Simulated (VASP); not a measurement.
# HC32 (a cell with a defect) in VASP: single point with PBE0

Aim: the single point of HC32 (a cell with a defect) with PBE0.

Everything below comes from runs of VASP 6.6.1. Logs are shortened: lines on timing, memory, paths and dates and some standing lists are left out, and cuts for length are marked.

### Step 1. The cell of the first run

The cell holds a defect, 33 atoms: a = 6.186 Å, b = 6.186 Å, c = 6.186 Å, α = 109.47°, β = 109.47°, γ = 109.47°.

### Step 2. Single point, PBE0, collinear spin

The input, POSCAR:

```
HC32
1.0
   -3.5716218665      3.5716218665      3.5716218665
    3.5716218665     -3.5716218665      3.5716218665
    3.5716218665      3.5716218665     -3.5716218665
C H
32 1
Direct
    0.0000000000      0.0000000000      0.0000000000
    0.0000000000      0.2500000000      0.7500000000
    0.0000000000      0.5000000000      0.5000000000
    0.0000000000      0.7500000000      0.2500000000
    0.2500000000      0.0000000000      0.7500000000
    0.2500000000      0.2500000000      0.5000000000
    0.2051464300      0.4551464300      0.2051464300
    0.2500000000      0.7500000000      0.0000000000
    0.5000000000      0.0000000000      0.5000000000
    0.5000000000      0.2500000000      0.2500000000
    0.5000000000      0.5000000000      0.0000000000
    0.5000000000      0.7500000000      0.7500000000
    0.7500000000      0.0000000000      0.2500000000
    0.7500000000      0.2500000000      0.0000000000
    0.7500000000      0.5000000000      0.7500000000
    0.7500000000      0.7500000000      0.5000000000
    0.0000000000      0.0000000000      0.7500000000
    0.0000000000      0.2500000000      0.5000000000
    0.0000000000      0.5000000000      0.2500000000
    0.0000000000      0.7500000000      0.0000000000
    0.2500000000      0.0000000000      0.5000000000
    0.2500000000      0.2500000000      0.2500000000
    0.2500000000      0.5000000000      0.0000000000
    0.2500000000      0.7500000000      0.7500000000
    0.5000000000      0.0000000000      0.2500000000
    0.5000000000      0.2500000000      0.0000000000
    0.5000000000      0.5000000000      0.7500000000
    0.5448535700      0.7948535700      0.5448535700
    0.7500000000      0.0000000000      0.0000000000
    0.7500000000      0.2500000000      0.7500000000
    0.7500000000      0.5000000000      0.5000000000
    0.7500000000      0.7500000000      0.2500000000
    0.3922890000      0.5965570000      0.3861540000
```

The input, INCAR.step1:

```
SYSTEM = HC32
PREC = Accurate
ENCUT = 520
EDIFF = 1E-5
ISMEAR = -1
SIGMA = 0.01
LREAL = Auto
LASPH = .TRUE.
NELM = 200
ALGO = Normal
ISIF = 2
LWAVE = .TRUE.
ISPIN = 2
MAGMOM = 0.01 0.01 0 0 0.01 0 0.13 0 -0.01 0 0 -0.01 0.01 0.01 0.01 -0.01 0.01 0.01 -0.01 0.01 0 -0.01 -0.01 0 0 0.01 0 0.13 0.01 0.01 0 0 0.02
LORBIT = 11
NUPDOWN = 1.0
NBANDS = 90
GGA = PE
GGA_COMPAT = .FALSE.
```

The input, INCAR.step2:

```
SYSTEM = HC32
PREC = Accurate
ENCUT = 520
EDIFF = 1E-6
ISMEAR = -1
SIGMA = 0.01
LREAL = Auto
LASPH = .TRUE.
NELM = 200
ALGO = Normal
ISIF = 2
LWAVE = .FALSE.
LCHARG = .TRUE.
ISPIN = 2
MAGMOM = 0.01 0.01 0 0 0.01 0 0.13 0 -0.01 0 0 -0.01 0.01 0.01 0.01 -0.01 0.01 0.01 -0.01 0.01 0 -0.01 -0.01 0 0 0.01 0 0.13 0.01 0.01 0 0 0.02
LORBIT = 11
NUPDOWN = 1.0
GGA = PE
LHFCALC = .TRUE.
AEXX = 0.25
PRECFOCK = Fast
LELF = .TRUE.
LVHAR = .TRUE.
NBANDS = 90
ISTART = 1
GGA_COMPAT = .FALSE.
```

The input, KPOINTS:

```
Automatic mesh
0
Gamma
  1 1 1
  0.25 0.25 0.25
```

Potentials or basis: VASP PAW PBE potentials, release 64 (C, H).

The run is started by

```
cat potpaw_PBE.64/C/POTCAR potpaw_PBE.64/H/POTCAR > POTCAR
cp INCAR.step1 INCAR
mpirun -np 1 vasp_std > vasp.out
cp INCAR.step2 INCAR
mpirun -np 1 vasp_std > vasp.out
```

OUTCAR:

```text
SYSTEM = HC32
   PREC = Accurate
   ENCUT = 520
   EDIFF = 1E-6
   ISMEAR = -1
   LREAL = Auto
   LASPH = .TRUE.
   NELM = 200
   ISIF = 2
   ISPIN = 2
   LORBIT = 11
   NUPDOWN = 1.0
   GGA = PE
   LHFCALC = .TRUE.
   AEXX = 0.25
   PRECFOCK = Fast
   ISTART = 1

 ion  position               nearest neighbor table
   1  0.000  0.000  0.000-  17 1.55  20 1.55  22 1.55  29 1.55
   2  0.000  0.250  0.750-  17 1.55  18 1.55  23 1.55  30 1.55
   3  0.000  0.500  0.500-  18 1.55  19 1.55  24 1.55  31 1.55
   4  0.000  0.750  0.250-  19 1.55  20 1.55  21 1.55  32 1.55
   5  0.250  0.000  0.750-  17 1.55  21 1.55  24 1.55  26 1.55
   6  0.250  0.250  0.500-  18 1.55  21 1.55  22 1.55  27 1.55
[... 24 lines left out ...]
  31  0.750  0.500  0.500-   3 1.55  10 1.55  15 1.55  16 1.55
  32  0.750  0.750  0.250-   4 1.55  11 1.55  13 1.55  16 1.55
  33  0.392  0.597  0.386-   7 1.08  28 1.08

  LATTYP: Found a body centered cubic cell.
 ALAT       =     7.1432437330

  Lattice vectors:

 A1 = (  -3.5716218665,   3.5716218665,   3.5716218665)
 A2 = (   3.5716218665,  -3.5716218665,   3.5716218665)
 A3 = (   3.5716218665,   3.5716218665,  -3.5716218665)

Analysis of symmetry for initial positions (statically):
=====================================================================
 Subroutine PRICEL returns:
 Original cell was already a primitive cell.

 Routine SETGRP: Setting up the symmetry group for a
 body centered cubic supercell.

 Subroutine GETGRP returns: Found  1 space group operations
 (whereof  1 operations were pure point group operations)
 out of a pool of 48 trial point group operations.

The static configuration has the point symmetry C_1 .

Analysis of symmetry for dynamics (positions and initial velocities):
=====================================================================
 Subroutine PRICEL returns:
 Original cell was already a primitive cell.

 Routine SETGRP: Setting up the symmetry group for a
 body centered cubic supercell.

 Subroutine GETGRP returns: Found  1 space group operations
 (whereof  1 operations were pure point group operations)
 out of a pool of 48 trial point group operations.

The dynamic configuration has the point symmetry C_1 .

Analysis of structural, dynamic, and magnetic symmetry:
=====================================================================
 Subroutine PRICEL returns:
 Original cell was already a primitive cell.

 Routine SETGRP: Setting up the symmetry group for a
 body centered cubic supercell.

 Subroutine GETGRP returns: Found  1 space group operations
 (whereof  1 operations were pure point group operations)
 out of a pool of 48 trial point group operations.

The overall configuration has the point symmetry C_1 .

 Subroutine INISYM returns: Found  1 space group operations
 (whereof  1 operations are pure point group operations),
 and found     1 'primitive' translations

----------------------------------------------------------------------------------------

                                     Primitive cell

  volume of cell :     182.2453

  direct lattice vectors                    reciprocal lattice vectors
    -3.571621867  3.571621867  3.571621867     0.000000000  0.139992423  0.139992423
     3.571621867 -3.571621867  3.571621867     0.139992423  0.000000000  0.139992423
     3.571621867  3.571621867 -3.571621867     0.139992423  0.139992423  0.000000000

  length of vectors
     6.186230538  6.186230538  6.186230538     0.197979184  0.197979184  0.197979184

  position of ions in fractional coordinates (direct lattice)
     0.000000000  0.000000000  0.000000000
     0.000000000  0.250000000  0.750000000
     0.000000000  0.500000000  0.500000000
     0.000000000  0.750000000  0.250000000
     0.250000000  0.000000000  0.750000000
     0.250000000  0.250000000  0.500000000
[... 25 lines left out ...]
     0.750000000  0.750000000  0.250000000
     0.392289000  0.596557000  0.386154000

[... 71 lines left out ...]
   NGX,Y,Z   is equivalent  to a cutoff of  12.90, 12.90, 12.90 a.u.
   NGXF,Y,Z  is equivalent  to a cutoff of  25.80, 25.80, 25.80 a.u.
 SYSTEM =  HC32
   PREC   = accura    normal or accurate (medium, high low for compatibility)
   ISTART =      1    job   : 0-new  1-cont  2-samecut
   ICHARG =      0    charge: 1-file 2-atom 10-const
   ISPIN  =      2    spin polarized calculation?
   LNONCOLLINEAR =      F non collinear calculations
   LSORBIT =      F    spin-orbit coupling
   LASPH  =      T    aspherical Exc in radial PAW
   ENCUT  =  520.0 eV  38.22 Ry    6.18 a.u.  11.50 11.50 11.50*2*pi/ulx,y,z
   NELM   =    200;   NELMIN=  2; NELMDL=  0     # of ELM steps
   EDIFF  = 0.1E-05   stopping-criterion for ELM
   LREAL  =      T    real-space projection
   EDIFFG = 0.1E-04   stopping-criterion for IOM
   NSW    =      0    number of steps for IOM
   IBRION =     -1    ionic relax: 0-MD 1-quasi-New 2-CG
   NFREE  =      0    steps in history (QN), initial steepest desc. (CG)
   ISIF   =      2    stress and relaxation
   ISYM   =      3    0-nonsym 1-usesym 2-fastsym
   POTIM  = 0.5000    time-step for ionic-motion
   TEBEG  =    0.0;   TEEND  =   0.0 temperature during run
   PSTRESS=    0.0 pullay stress
   NELECT =     129.0000    total number of electrons
   NUPDOWN=       1.0000    fix difference up-down
   EMIN   =  10.00;   EMAX   =-10.00  energy-range for DOS
   EFERMI =   0.00;   METHOD = LEGACY
   ISMEAR =    -1;   SIGMA  =   0.01  broadening in eV -4-tet -1-fermi 0-gaus
   EFERMI_NEDOS =   21; number of points for ismear=-14 and -15
   IALGO  =     38    algorithm
   IMIX   =      1    mixing-type and parameters
     AMIX     =   0.40;   BMIX     =  1.00
     AMIX_MAG =   1.60;   BMIX_MAG =  1.00
  volume/ion in A,a.u.               =       5.52        37.27
  Fermi-wavevector in a.u.,A,eV,Ry     =   1.458991  2.757093 28.962104  2.128655
  Thomas-Fermi vector in A             =   2.575611
   LORBIT       =     11    0 simple, 1 ext, 2 COOP (PROOUT), +10 PAW based schemes
   GGA     = PE    functional components
   LHFCALC =     T    Hartree Fock is set to
   PRECFOCK=fast      Normal, Fast or Accurate (Low or Medium for compatibility)
   ENCUT4O =  -1.0   cutoff for four orbital integrals eV
   NKREDX  =     1    reduce k-point grid by
   NKREDY  =     1    reduce k-point grid by
   NKREDZ  =     1    reduce k-point grid by
   AEXX    =    0.2500 exact exchange contribution
   HFSCREEN=    0.0000 screening length (either q_TF or 0.3 A-1)
   HFSCREENC=   0.0000 screening length for correlation (either q_TF or 0.3 A-1)
   ENCUTFOCK=  -1.0 apply spherical cutoff to Coloumb kernel
   IVDW    =     0    specifies the selected vdW correction
   LEPSILON=     F    determine dielectric tensor
   LRPA    =     F    only Hartree local field effects (RPA)
 spin polarized calculation
  energy-cutoff  :      520.00
  volume of cell :      182.25
 maximum number of plane-waves:      4904
 NGX is ok and might be reduce to    48
  NGX = 24; NGY = 24; NGZ = 24

 number of electron     129.0000030 magnetization       1.0000000

 Free energy of the ion-electron system (eV)
  ---------------------------------------------------
  ext. energy  EPLUGINS =         0.00000000
  ---------------------------------------------------
  free energy    TOTEN  =      -352.52305591 eV

  energy without entropy =     -352.52305591  energy(sigma->0) =     -352.52305591

 E-fermi :   7.4437     XC(G=0): -10.4070

 val. band max:       10.6416939450   @ k =   0.2500   0.2500   0.2500
 cond. band min:      14.0048202148   @ k =   0.2500   0.2500   0.2500
 fundamental gap:      3.3631262698
 Fermi energy:        10.9560895047

 spin component 1

 k-point     1 :       0.2500    0.2500    0.2500
  band No.  band energies     occupation
      1     -13.5074      1.00000
      2     -13.1236      1.00000
      3     -12.9592      1.00000
      4     -12.9583      1.00000
      5      -9.2172      1.00000
      6      -8.9106      1.00000
[... 68 lines left out ...]
     75      17.1544      0.00000
     76      17.1982      0.00000
 Fermi energy:         7.4437111131

 spin component 2

 k-point     1 :       0.2500    0.2500    0.2500
  band No.  band energies     occupation
      1     -13.2884      1.00000
      2     -13.0492      1.00000
      3     -12.9405      1.00000
      4     -12.9346      1.00000
      5      -8.9109      1.00000
      6      -8.6531      1.00000
[... 68 lines left out ...]
     75      17.1982      0.00000
     76      17.2369      0.00000
 [bands above 76 left out]

------------------------ aborting loop because EDIFF is reached ----------------------------------------

  FORCE on cell =-STRESS in cart. coord.  units (eV):
  Direction    XX          YY          ZZ          XY          YZ          ZX
  --------------------------------------------------------------------------------------
  -------------------------------------------------------------------------------------
  Total        1.9892956      1.8758128      2.0297910      9.4979754      9.5256511      9.5953950
  in kB       17.4885380     16.4908734     17.8445459     83.4997575     83.7430627     84.3562041
  external PRESSURE =      17.2746524 kB  Pullay stress =       0.0000000 kB

 VOLUME and BASIS-vectors are now :
 -----------------------------------------------------------------------------
  energy-cutoff  :      520.00
  volume of cell :      182.25
      direct lattice vectors                 reciprocal lattice vectors
    -3.571621867  3.571621867  3.571621867     0.000000000  0.139992423  0.139992423
     3.571621867 -3.571621867  3.571621867     0.139992423  0.000000000  0.139992423
     3.571621867  3.571621867 -3.571621867     0.139992423  0.139992423  0.000000000

 POSITION                                       TOTAL-FORCE (eV/Angst)
 -----------------------------------------------------------------------------------
      0.00000      0.00000      0.00000        -0.756896      0.552542     -0.757584
      3.57162      1.78581     -1.78581        -0.654733     -0.660752      0.474225
      3.57162      0.00000      0.00000        -0.084560      0.143090      0.155605
      3.57162     -1.78581      1.78581        -0.078257      0.166239      0.167336
      1.78581      3.57162     -1.78581         0.274460      0.116848      0.121855
      1.78581      1.78581      0.00000         0.197316     -0.097688      0.140999
[... 25 lines left out ...]
      0.89291      0.89291      4.46453         0.099569     -0.197533     -0.165788
      2.10876      0.64963      2.15259         0.168165     -0.254863      0.111195
 -----------------------------------------------------------------------------------
    total drift:                                0.000171     -0.000866     -0.000431

  FREE ENERGIE OF THE ION-ELECTRON SYSTEM (eV)
  ---------------------------------------------------
  free  energy   TOTEN  =      -352.5230559145 eV

  energy  without entropy=     -352.5230559145  energy(sigma->0) =     -352.52305591

 total charge

# of ion       s       p       d       tot
------------------------------------------
    1        0.830   1.745   0.000   2.576
    2        0.830   1.746   0.000   2.576
    3        0.826   1.744   0.000   2.571
    4        0.826   1.744   0.000   2.571
    5        0.829   1.746   0.000   2.575
    6        0.827   1.745   0.000   2.572
[... 25 lines left out ...]
   32        0.827   1.745   0.000   2.571
   33        0.776   0.152   0.000   0.928
--------------------------------------------------
tot         27.363  56.480   0.000  83.843

 magnetization (x)

# of ion       s       p       d       tot
------------------------------------------
    1        0.004   0.007   0.000   0.011
    2        0.004   0.007   0.000   0.011
    3        0.001   0.002   0.000   0.003
    4        0.001   0.002   0.000   0.003
    5        0.003   0.003   0.000   0.006
    6        0.001   0.002   0.000   0.003
[... 25 lines left out ...]
   32        0.001   0.002   0.000   0.003
   33       -0.020   0.075   0.000   0.056
--------------------------------------------------
tot          0.072   0.639   0.000   0.711
```

Wall time 12 min (1 thread of Intel Xeon 8259CL, shared host); peak memory 0.44 GiB.

Results:

* Free energy: -352.5231 eV
* Pressure: 1.7 GPa
* Largest force: 2.868 eV/Å
* Net moment: 1.00 μB per cell
* Site moments: C +0.01, +0.00, +0.30, -0.01, -0.02 (each value once); H +0.06 μB
* Valence electrons inside the program's atomic spheres: C 2.58, 2.57, 2.76, 2.60, 2.61 (each value once); H 0.93

Forces on the atoms (eV/Å):
```
C   -0.757  0.553 -0.758
C   -0.655 -0.661  0.474
C   -0.085  0.143  0.156
C   -0.078  0.166  0.167
C    0.274  0.117  0.122
C    0.197 -0.098  0.141
C   -1.443 -1.842 -1.464
C    0.173  0.167 -0.082
C    0.952  0.365  0.960
C    0.132 -0.095  0.191
C    0.152  0.144 -0.088
C    1.613  1.550  0.706
C    0.119  0.112  0.273
C    0.459 -0.643 -0.638
C    0.086  0.254  0.084
C    0.748  1.666  1.741
C   -0.536  0.728  0.734
C   -0.093 -0.104 -0.263
C   -0.473 -1.093 -1.119
C   -0.126 -0.276 -0.126
C   -0.164  0.073 -0.151
C   -1.936 -0.814 -1.953
C   -1.202 -1.192 -0.528
C   -0.168 -0.193  0.097
C   -0.147  0.074 -0.163
C   -0.260 -0.099 -0.089
C   -0.157 -0.133  0.092
C    1.685  1.428  1.618
C    0.720  0.713 -0.524
C    0.610 -0.431  0.609
C    0.091 -0.127 -0.164
C    0.100 -0.198 -0.166
H    0.168 -0.255  0.111
```

Stress tensor (GPa, compression positive):
```
1.75 8.35 8.44
8.35 1.65 8.37
8.44 8.37 1.78
```

Caveat: the k points lie up to 1.24 Å⁻¹ apart, too coarse for converged energies, forces and pressures; the PAW data sets were made with another functional, which shifts forces and pressure a little; the total moment is fixed, so each spin has its own Fermi level and the state may be an excited one.
